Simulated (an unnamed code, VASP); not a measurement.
## BaTe: VASP beside the unnamed code

Aim: how closely do two programs agree when they are given the same cell, functional and k mesh? The cell is taken from a series of VASP runs on this material, whose earlier steps may have relaxed, scaled or displaced it; both programs get it as it stands. Other levels of theory on this material are compared in a session of their own.

Program: the unnamed code. Level of theory: plane waves, with VASP 6.6.1 beside it; band structure at LDA, spin-orbit coupling. Results are calculated unless marked as measured.

## Step 1: Set-up

The structure is cubic, space group Pm-3m (No. 221). Conventional cell: a = 4.262 Å, b = 4.262 Å, c = 4.262 Å, α = 90.00°, β = 90.00°, γ = 90.00°. Ba has 8 Te at 3.69 Å nearest. Nearest to Te lie 8 Ba at 3.69 Å. Farther neighbours and most contacts between anions are not listed.

Coordinates:

```xyz
2
Lattice="4.2625 0.0000 0.0000 0.0000 4.2625 0.0000 0.0000 0.0000 4.2625" Properties=species:S:1:pos:R:3 pbc="T T T"
Ba    0.0000    0.0000    0.0000
Te    2.1312    2.1312    2.1312
```

## Step 2: VASP: band structure, LDA, spin-orbit coupling

Levels along a path test the potential and the projectors away from the mesh points.

Lines of VASP's logs that name or quote its potential files are left out.

File INCAR:

```
SYSTEM = BaTe
PREC = Accurate
ENCUT = 400
EDIFF = 1E-06
NELM = 100
ISMEAR = 0
SIGMA = 0.02
LREAL = .FALSE.
ALGO = Normal
GGA = CA
LNONCOLLINEAR = .TRUE.
MAGMOM = 0 0 0 0 0 0
NBANDS = 28
GGA_COMPAT = .FALSE.
LASPH = .TRUE.
LSORBIT = .TRUE.
LORBIT = 11
LWAVE = .FALSE.
LCHARG = .FALSE.
KPAR = 4
ISIF = 2
```

File POSCAR:

```
BaTe
1.0
    4.2624660000      0.0000000000      0.0000000000
    0.0000000000      4.2624660000      0.0000000000
    0.0000000000      0.0000000000      4.2624660000
Ba Te
1 1
Direct
    0.0000000000      0.0000000000      0.0000000000
    0.5000000000      0.5000000000      0.5000000000
```

File KPOINTS:

```
Automatic mesh
0
Gamma
6 6 6
0 0 0
```

File KPOINTS_OPT:

```
Line mode
16
Line-mode
Reciprocal
  0.00000000   0.00000000   0.00000000 GAMMA
  0.00000000   0.50000000   0.00000000 X

  0.00000000   0.50000000   0.00000000 X
  0.50000000   0.50000000   0.00000000 M

  0.50000000   0.50000000   0.00000000 M
  0.00000000   0.00000000   0.00000000 GAMMA

  0.00000000   0.00000000   0.00000000 GAMMA
  0.50000000   0.50000000   0.50000000 R

  0.50000000   0.50000000   0.50000000 R
  0.00000000   0.50000000   0.00000000 X

  0.50000000   0.50000000   0.00000000 M
  0.50000000   0.50000000   0.50000000 R
```

The projector-augmented-wave data sets are Ba_sv and Te (LDA family, release 64).

Command:

```
mpirun -np 4 vasp_ncl
```

Numbers of over 12 decimals in the logs are rounded to 6 here.

What it wrote:

```text
[banner, memory and clock lines left out]
running    4 mpi-ranks, on    1 nodes
 distrk:  each k-point on    1 cores,    4 groups
 distr:  one band on    1 cores,    1 groups

 POSCAR found type information on POSCAR BaTe
 POSCAR found :  2 types and       2 ions
 LDA part: xc-table for (Slater(with rela. corr.)+CA(PZ))
 , standard interpolation
 POSCAR, INCAR and KPOINTS ok, starting setup
 FFT: planning ... GRIDC
 FFT: planning ... GRID_SOFT
 FFT: planning ... GRID
 WAVECAR not read
 entering main loop
       N       E                     dE             d eps       ncg     rms          rms(c)
DAV:   1     0.801405817716E+02    0.80141E+02   -0.54135E+03  1120   0.784E+02
DAV:   2    -0.417772781245E+01   -0.84318E+02   -0.79620E+02  1492   0.166E+02
DAV:   3    -0.959681490999E+01   -0.54191E+01   -0.53684E+01  1536   0.432E+01
DAV:   4    -0.977115922239E+01   -0.17434E+00   -0.17398E+00  1692   0.696E+00
DAV:   5    -0.977262275988E+01   -0.14635E-02   -0.14634E-02  1436   0.622E-01    0.448E+00
DAV:   6    -0.963643748942E+01    0.13619E+00   -0.11925E-01  1396   0.207E+00    0.279E+00
DAV:   7    -0.961661623015E+01    0.19821E-01   -0.81360E-02  1524   0.148E+00    0.177E+00
DAV:   8    -0.961670825868E+01   -0.92029E-04   -0.10539E-02  1552   0.501E-01    0.488E-01
DAV:   9    -0.961612623827E+01    0.58202E-03   -0.17921E-03  1324   0.232E-01    0.798E-02
DAV:  10    -0.961618687673E+01   -0.60638E-04   -0.23146E-04  1280   0.848E-02    0.489E-02
DAV:  11    -0.961620286638E+01   -0.15990E-04   -0.92874E-06  1416   0.183E-02    0.204E-02
DAV:  12    -0.961620695205E+01   -0.40857E-05   -0.24253E-06  1256   0.990E-03    0.791E-03
DAV:  13    -0.961620721570E+01   -0.26365E-06   -0.11887E-07   788   0.224E-03
   1 F= -.96162072E+01 E0= -.96162072E+01  d E =-.174222E-43  mag=     0.0000     0.0000    -0.0000
 Start KPOINTS_OPT (optional k-point list driver)
k-point batch [1-20\96]
       N       E                     dE             ncg
DAV:   1    -0.204291680698E+03   -0.30500E+04     1120
DAV:   2    -0.196680274038E+04   -0.17625E+04     1376
DAV:   3    -0.209474631049E+04   -0.12794E+03     1652
DAV:   4    -0.209979055348E+04   -0.50442E+01     1680
DAV:   5    -0.209983053653E+04   -0.39983E-01     1476
DAV:   6    -0.209983145467E+04   -0.91814E-03     1620
DAV:   7    -0.209983146429E+04   -0.96159E-05     1428
DAV:   8    -0.209983146459E+04   -0.30719E-06     1108
[...]
k-point batch [81-96\96]
       N       E                     dE             ncg
DAV:   1     0.658177503218E+03   -0.80137E+04      896
DAV:   2    -0.568588075706E+03   -0.12268E+04     1308
DAV:   3    -0.632850668512E+03   -0.64263E+02     1072
DAV:   4    -0.634407888798E+03   -0.15572E+01     1384
DAV:   5    -0.634417213720E+03   -0.93249E-02     1124
DAV:   6    -0.634417454100E+03   -0.24038E-03     1364
DAV:   7    -0.634417458992E+03   -0.48925E-05      984
DAV:   8    -0.634417459252E+03   -0.25946E-06      812
```

OUTCAR, selected parts (step 2):

```text
ion  position               nearest neighbor table
   1  0.000  0.000  0.000-   2 3.69   2 3.69   2 3.69   2 3.69   2 3.69   2 3.69   2 3.69   2 3.69

  LATTYP: Found a simple cubic cell.
 ALAT       =     4.2624660000

 Subroutine GETGRP returns: Found 48 space group operations
 (whereof 48 operations were pure point group operations)

The static configuration has the point symmetry O_h .

 Found     20 irreducible k-points:

   k-points           NKPTS =     20   k-points in BZ     NKDIM =     20   number of bands    NBANDS=     28

   dimension x,y,z NGX =    28 NGY =   28 NGZ =   28
   dimension x,y,z NGXF=    56 NGYF=   56 NGZF=   56

   ENCUT  =  400.0 eV  29.40 Ry    5.42 a.u.   6.95  6.95  6.95*2*pi/ulx,y,z

   NELECT =      16.0000    total number of electrons

 k-points in reciprocal lattice and weights: Automatic mesh
   0.00000000  0.00000000  0.00000000       0.005
   0.16666667  0.00000000  0.00000000       0.028
   0.33333333  0.00000000  0.00000000       0.028
   0.50000000  0.00000000  0.00000000       0.014
   0.16666667  0.16666667  0.00000000       0.056
   0.33333333  0.16666667  0.00000000       0.111
   0.50000000  0.16666667  0.00000000       0.056
   0.33333333  0.33333333  0.00000000       0.056
   0.50000000  0.33333333  0.00000000       0.056
[...]
0.50000000  0.50000000  0.33333333       0.028
   0.50000000  0.50000000  0.50000000       0.005

 average (electrostatic) potential at core
       1 -35.8258       2 -90.3321

 E-fermi :   3.8434

 k-point     1 :       0.0000    0.0000    0.0000
  band No.  band energies     occupation
    ...
     12       2.6357      1.00000
     13       3.5333      1.00000
     14       3.5333      1.00000
     15       3.5333      1.00000
     16       3.5333      1.00000
     17       4.2758      0.00000
     18       4.2758      0.00000
     19       4.2758      0.00000
     20       4.2758      0.00000
     21       5.7559      0.00000
    ...

 k-point     2 :       0.1667    0.0000    0.0000
  band No.  band energies     occupation
    ...
     12       1.9072      1.00000
     13       2.9244      1.00000
     14       2.9244      1.00000
     15       3.3806      1.00000
     16       3.3806      1.00000
     17       4.4260      0.00000
     18       4.4260      0.00000
     19       5.1248      0.00000
     20       5.1248      0.00000
     21       6.8233      0.00000
    ...

 k-point     3 :       0.3333    0.0000    0.0000
  band No.  band energies     occupation
    ...
     12       0.6704      1.00000
     13       2.6291      1.00000
     14       2.6291      1.00000
     15       3.0884      1.00000
     16       3.0884      1.00000
     17       4.7979      0.00000
     18       4.7979      0.00000
     19       6.7353      0.00000
     20       6.7353      0.00000
     21       8.2108      0.00000
    ...

  Total       -1.3675709     -1.3675709     -1.3675709      0.0000000      0.0000000      0.0000000
  in kB      -28.2929117    -28.2929117    -28.2929117      0.0000000      0.0000000      0.0000000
  external PRESSURE =     -28.2929117 kB  Pullay stress =       0.0000000 kB

  energy-cutoff  :      400.00
  volume of cell :       77.44
      direct lattice vectors                 reciprocal lattice vectors
     4.262466000  0.000000000  0.000000000     0.234605977  0.000000000  0.000000000
     0.000000000  4.262466000  0.000000000     0.000000000  0.234605977  0.000000000
     0.000000000  0.000000000  4.262466000     0.000000000  0.000000000  0.234605977

 POSITION                                       TOTAL-FORCE (eV/Angst)
 -----------------------------------------------------------------------------------
      0.00000      0.00000      0.00000         0.000000      0.000000      0.000000
      2.13123      2.13123      2.13123         0.000000      0.000000      0.000000
 -----------------------------------------------------------------------------------
    total drift:                               -0.000000      0.000000      0.000000

  FREE ENERGIE OF THE ION-ELECTRON SYSTEM (eV)
  ---------------------------------------------------
  free  energy   TOTEN  =        -9.6162072157 eV

  energy  without entropy=       -9.6162072157  energy(sigma->0) =       -9.61620722

 Spin-Orbit-Coupling matrix elements
 Ion:    1  E_soc:     -0.4131521
 Ion:    2  E_soc:     -0.2010276

 total charge
# of ion       s       p       d       tot
------------------------------------------
    1        2.007   5.580   0.268   7.854
    2        1.353   2.088   0.006   3.447
--------------------------------------------------
tot          3.360   7.667   0.274  11.302

 magnetization (x)
# of ion       s       p       d       tot
------------------------------------------
    1       -0.000   0.000   0.000  -0.000
    2        0.000   0.000   0.000   0.000
--------------------------------------------------
tot         -0.000   0.000   0.000  -0.000

 magnetization (y)
# of ion       s       p       d       tot
------------------------------------------
    1        0.000   0.000   0.000   0.000
    2        0.000   0.000   0.000   0.000
--------------------------------------------------
tot          0.000   0.000   0.000   0.000

 magnetization (z)
# of ion       s       p       d       tot
------------------------------------------
    1        0.000   0.000   0.000   0.000
    2       -0.000   0.000  -0.000  -0.000
--------------------------------------------------
tot          0.000   0.000  -0.000   0.000

[... 3 further parts left out ...]
```

The run ends at a pressure of -2.83 GPa.

(Continued in part 2 of 2.)

[Lines on the potential files, build, host, timing and source positions are cut from VASP's logs without a mark.]

[Logs are printed without paths, hosts, clocks, repeated set-up lines and the standing remarks that a program may print on its own settings, such as how far it seeks lower states.]

[Hosts, paths, dates, database ids (printed as entryN), source tags and the programs' standing remarks are cut or masked in the printed files.]
